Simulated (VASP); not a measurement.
# PIr2 (Fm-3m) in VASP: single point with r2SCAN

Aim: the single point of PIr2 with r2SCAN.

Everything below comes from runs of VASP 6.6.1. Logs are shortened: lines on timing, memory, paths and dates and some standing lists are left out, and cuts for length are marked.

**1. The cell of the first run**

It takes space group Fm-3m (No. 225, cubic). The conventional cell has a = 5.727 Å, b = 5.727 Å, c = 5.727 Å, α = 90.00°, β = 90.00°, γ = 90.00°. Within 3.3 Å of P (site symmetry m-3m) lie 8 Ir at 2.48 Å. Ir (site symmetry -43m) has 4 P at 2.48 Å and 6 Ir at 2.86 Å within 3.3 Å.

**2. Single point, r2SCAN (15.65 Å³/atom)**

Contents of POSCAR:

```
PIr2
1.0
    0.0000000000      2.8633868739      2.8633868739
    2.8633868739      0.0000000000      2.8633868739
    2.8633868739      2.8633868739      0.0000000000
P Ir
1 2
Direct
    0.0000000000      0.0000000000      0.0000000000
    0.2500000000      0.2500000000      0.2500000000
    0.7500000000      0.7500000000      0.7500000000
```

Contents of INCAR.step1:

```
ALGO     = Normal         # electronic algorithm
EDIFF    = 1E-4           # SCF threshold, eV
ENCUT    = 520            # plane-wave cutoff, eV
GGA      = PE             # functional
ISMEAR   = 0              # smearing method
LASPH    = True           # aspherical terms in the spheres
LCHARG   = False          # write CHGCAR
LREAL    = False          # projectors in reciprocal space
LWAVE    = True           # write WAVECAR
NBANDS   = 18             # bands
NELM     = 100            # most SCF steps
PREC     = Accurate       # precision mode
SIGMA    = 0.1            # smearing width, eV
```

Contents of INCAR.step2:

```
ALGO     = Normal         # electronic algorithm
EDIFF    = 1E-6           # SCF threshold, eV
ENCUT    = 520            # plane-wave cutoff, eV
ISIF     = 2              # what is computed and relaxed
ISMEAR   = 0              # smearing method
ISTART   = 1            
LASPH    = True           # aspherical terms in the spheres
LCHARG   = False          # write CHGCAR
LMIXTAU  = True         
LREAL    = False          # projectors in reciprocal space
LWAVE    = False          # write WAVECAR
METAGGA  = R2SCAN         # meta-GGA
NBANDS   = 18             # bands
NELM     = 100            # most SCF steps
PREC     = Accurate       # precision mode
SIGMA    = 0.1            # smearing width, eV
```

Contents of KPOINTS:

```
k-points
0
Gamma
  14 14 14
```

Potentials or basis: VASP PAW PBE potentials, release 64 (P, Ir).

Started as:

```bash
cat potpaw_PBE.64/P/POTCAR potpaw_PBE.64/Ir/POTCAR > POTCAR
cp INCAR.step1 INCAR
mpirun -np 1 vasp_std > vasp.out
cp INCAR.step2 INCAR
mpirun -np 1 vasp_std > vasp.out
```

OUTCAR:

```text
EDIFF = 1E-6
   ENCUT = 520
   ISIF = 2
   ISMEAR = 0
   ISTART = 1
   LASPH = True
   LREAL = False
   METAGGA = R2SCAN
   NELM = 100
   PREC = Accurate

 ion  position               nearest neighbor table
   1  0.000  0.000  0.000-   3 2.48   3 2.48   3 2.48   2 2.48   3 2.48   2 2.48   2 2.48   2 2.48

   2  0.250  0.250  0.250-   1 2.48   1 2.48   1 2.48   1 2.48   3 2.86   3 2.86   3 2.86   3 2.86
                             3 2.86   3 2.86
   3  0.750  0.750  0.750-   1 2.48   1 2.48   1 2.48   1 2.48   2 2.86   2 2.86   2 2.86   2 2.86
                             2 2.86   2 2.86

  LATTYP: Found a face centered cubic cell.
 ALAT       =     5.7267737478

  Lattice vectors:

 A1 = (   0.0000000000,   2.8633868739,   2.8633868739)
 A2 = (   2.8633868739,   0.0000000000,   2.8633868739)
 A3 = (   2.8633868739,   2.8633868739,   0.0000000000)

Analysis of symmetry for initial positions (statically):
=====================================================================
 Subroutine PRICEL returns:
 Original cell was already a primitive cell.

 Routine SETGRP: Setting up the symmetry group for a
 face centered cubic supercell.

 Subroutine GETGRP returns: Found 48 space group operations
 (whereof 48 operations were pure point group operations)
 out of a pool of 48 trial point group operations.

The static configuration has the point symmetry O_h .

Analysis of symmetry for dynamics (positions and initial velocities):
=====================================================================
 Subroutine PRICEL returns:
 Original cell was already a primitive cell.

 Routine SETGRP: Setting up the symmetry group for a
 face centered cubic supercell.

 Subroutine GETGRP returns: Found 48 space group operations
 (whereof 48 operations were pure point group operations)
 out of a pool of 48 trial point group operations.

The dynamic configuration has the point symmetry O_h .

 Subroutine INISYM returns: Found 48 space group operations
 (whereof 48 operations are pure point group operations),
 and found     1 'primitive' translations

----------------------------------------------------------------------------------------

                                     Primitive cell

  volume of cell :      46.9537

[... 87 lines left out ...]
   LASPH  =      T    aspherical Exc in radial PAW
   ENCUT  =  520.0 eV  38.22 Ry    6.18 a.u.   7.53  7.53  7.53*2*pi/ulx,y,z
   NELM   =    100;   NELMIN=  2; NELMDL=  0     # of ELM steps
   EDIFF  = 0.1E-05   stopping-criterion for ELM
   LREAL  =      F    real-space projection
   EDIFFG = 0.1E-04   stopping-criterion for IOM
   NSW    =      0    number of steps for IOM
   IBRION =     -1    ionic relax: 0-MD 1-quasi-New 2-CG
   NFREE  =      0    steps in history (QN), initial steepest desc. (CG)
   ISIF   =      2    stress and relaxation
   ISYM   =      2    0-nonsym 1-usesym 2-fastsym
   POTIM  = 0.5000    time-step for ionic-motion
   TEBEG  =    0.0;   TEEND  =   0.0 temperature during run
   PSTRESS=    0.0 pullay stress
   NELECT =      23.0000    total number of electrons
   NUPDOWN=      -1.0000    fix difference up-down
   EMIN   =  10.00;   EMAX   =-10.00  energy-range for DOS
   EFERMI =   0.00;   METHOD = LEGACY
   ISMEAR =     0;   SIGMA  =   0.10  broadening in eV -4-tet -1-fermi 0-gaus
   EFERMI_NEDOS =   21; number of points for ismear=-14 and -15
   IALGO  =     38    algorithm
   IMIX   =      4    mixing-type and parameters
     AMIX     =   0.40;   BMIX     =  1.00
     AMIX_MAG =   1.60;   BMIX_MAG =  1.00
  volume/ion in A,a.u.               =      15.65       105.62
  Fermi-wavevector in a.u.,A,eV,Ry     =   1.290508  2.438707 22.659296  1.665411
  Thomas-Fermi vector in A             =   2.422335
   LORBIT       =      0    0 simple, 1 ext, 2 COOP (PROOUT), +10 PAW based schemes
   METAGGA = R2SCAN    functional components
   LHFCALC =     F    Hartree Fock is set to
   AEXX    =    0.0000 exact exchange contribution
   IVDW    =     0    specifies the selected vdW correction
   LEPSILON=     F    determine dielectric tensor
   LRPA    =     F    only Hartree local field effects (RPA)
 non-spin polarized calculation
 Gauss-broadening in eV      SIGMA  =   0.10
  energy-cutoff  :      520.00
  volume of cell :       46.95
 maximum number of plane-waves:      1295
   NGX = 15   NGY = 15   NGZ = 15

 number of electron      23.0000002 magnetization

 Free energy of the ion-electron system (eV)
  ---------------------------------------------------
  ext. energy  EPLUGINS =         0.00000000
  ---------------------------------------------------
  free energy    TOTEN  =      -114.83254586 eV

  energy without entropy =     -114.82861595  energy(sigma->0) =     -114.83058090

 E-fermi :   8.3061     XC(G=0): -13.4009

 val. band max:        8.2842268712   @ k =   0.3571   0.1429   0.0000
 cond. band min:       8.3160687023   @ k =   0.5000   0.3571   0.1429
 fundamental gap:      0.0318418311
 Fermi energy:         8.3061307847

 k-point     1 :       0.0000    0.0000    0.0000
  band No.  band energies     occupation
      1      -5.9620      2.00000
      2       1.2244      2.00000
      3       1.2244      2.00000
      4       1.2244      2.00000
      5       3.0054      2.00000
      6       3.0054      2.00000
[... 481 lines left out ...]
      5       3.4769      2.00000
      6       3.8655      2.00000
[... 10 lines left out ...]
     17      15.5985      0.00000
     18      15.6572      0.00000

 [... further k-points ...]

------------------------ aborting loop because EDIFF is reached ----------------------------------------

  FORCE on cell =-STRESS in cart. coord.  units (eV):
  Direction    XX          YY          ZZ          XY          YZ          ZX
  --------------------------------------------------------------------------------------
  -------------------------------------------------------------------------------------
  Total       -6.3500721     -6.3500721     -6.3500721     -0.0000000     -0.0000000     -0.0000000
  in kB     -216.6801643   -216.6801643   -216.6801643     -0.0000000     -0.0000000     -0.0000000
  external PRESSURE =    -216.6801643 kB  Pullay stress =       0.0000000 kB

 VOLUME and BASIS-vectors are now :
 -----------------------------------------------------------------------------
  energy-cutoff  :      520.00
  volume of cell :       46.95
      direct lattice vectors                 reciprocal lattice vectors
     0.000000000  2.863386874  2.863386874    -0.174618388  0.174618388  0.174618388
     2.863386874  0.000000000  2.863386874     0.174618388 -0.174618388  0.174618388
     2.863386874  2.863386874  0.000000000     0.174618388  0.174618388 -0.174618388

 POSITION                                       TOTAL-FORCE (eV/Angst)
 -----------------------------------------------------------------------------------
      0.00000      0.00000      0.00000        -0.000000     -0.000000      0.000000
      1.43169      1.43169      1.43169         0.000000      0.000000      0.000000
      4.29508      4.29508      4.29508        -0.000000     -0.000000     -0.000000
 -----------------------------------------------------------------------------------
    total drift:                               -0.000000      0.000000      0.000000

  FREE ENERGIE OF THE ION-ELECTRON SYSTEM (eV)
  ---------------------------------------------------
  free  energy   TOTEN  =      -114.8325458612 eV

  energy  without entropy=     -114.8286159457  energy(sigma->0) =     -114.83058090
```

OUTCAR.step1:

```text
EDIFF = 1E-4
   ENCUT = 520
   GGA = PE
   ISMEAR = 0
[... 732 lines left out ...]
      0.00000      0.00000      0.00000         0.000000      0.000000      0.000000
      1.43169      1.43169      1.43169        -0.000000     -0.000000     -0.000000
      4.29508      4.29508      4.29508         0.000000      0.000000      0.000000
 -----------------------------------------------------------------------------------
    total drift:                               -0.000000      0.000000      0.000000

  FREE ENERGIE OF THE ION-ELECTRON SYSTEM (eV)
  ---------------------------------------------------
  free  energy   TOTEN  =       -24.1110498432 eV

  energy  without entropy=      -24.1069652826  energy(sigma->0) =      -24.10900756
```

Wall time 6.1 min (1 thread of AMD EPYC 7R43 (Zen 3), shared host); peak memory 0.2 GiB.

Results:

- Free energy: -114.8325 eV
- Pressure: -21.7 GPa
- Band gap on the k mesh: zero (an odd number of electrons rules out a gap without spin polarisation)

Levels at points of the mesh, in eV from the Fermi level:
```tsv
k point	band 8	band 9	band 10	band 11	band 12	band 13	band 14	band 15	band 16	band 17
(0.00, 0.00, 0.00)	-0.60	-0.60	0.52	1.42	1.42	4.13	4.13	4.13	4.98	4.98
(0.50, 0.00, 0.00)	-2.55	-2.55	-2.32	-2.32	-2.27	3.27	3.96	3.96	8.07	8.07
(0.50, 0.50, 0.00)	-2.26	-2.26	-0.73	-0.73	-0.20	1.30	1.53	5.04	6.11	9.30
```

Caveat: the cell stands under tension; the PAW data sets were made with another functional, which shifts forces and pressure a little; spin-orbit coupling is left out, which moves the levels of the heavy elements.
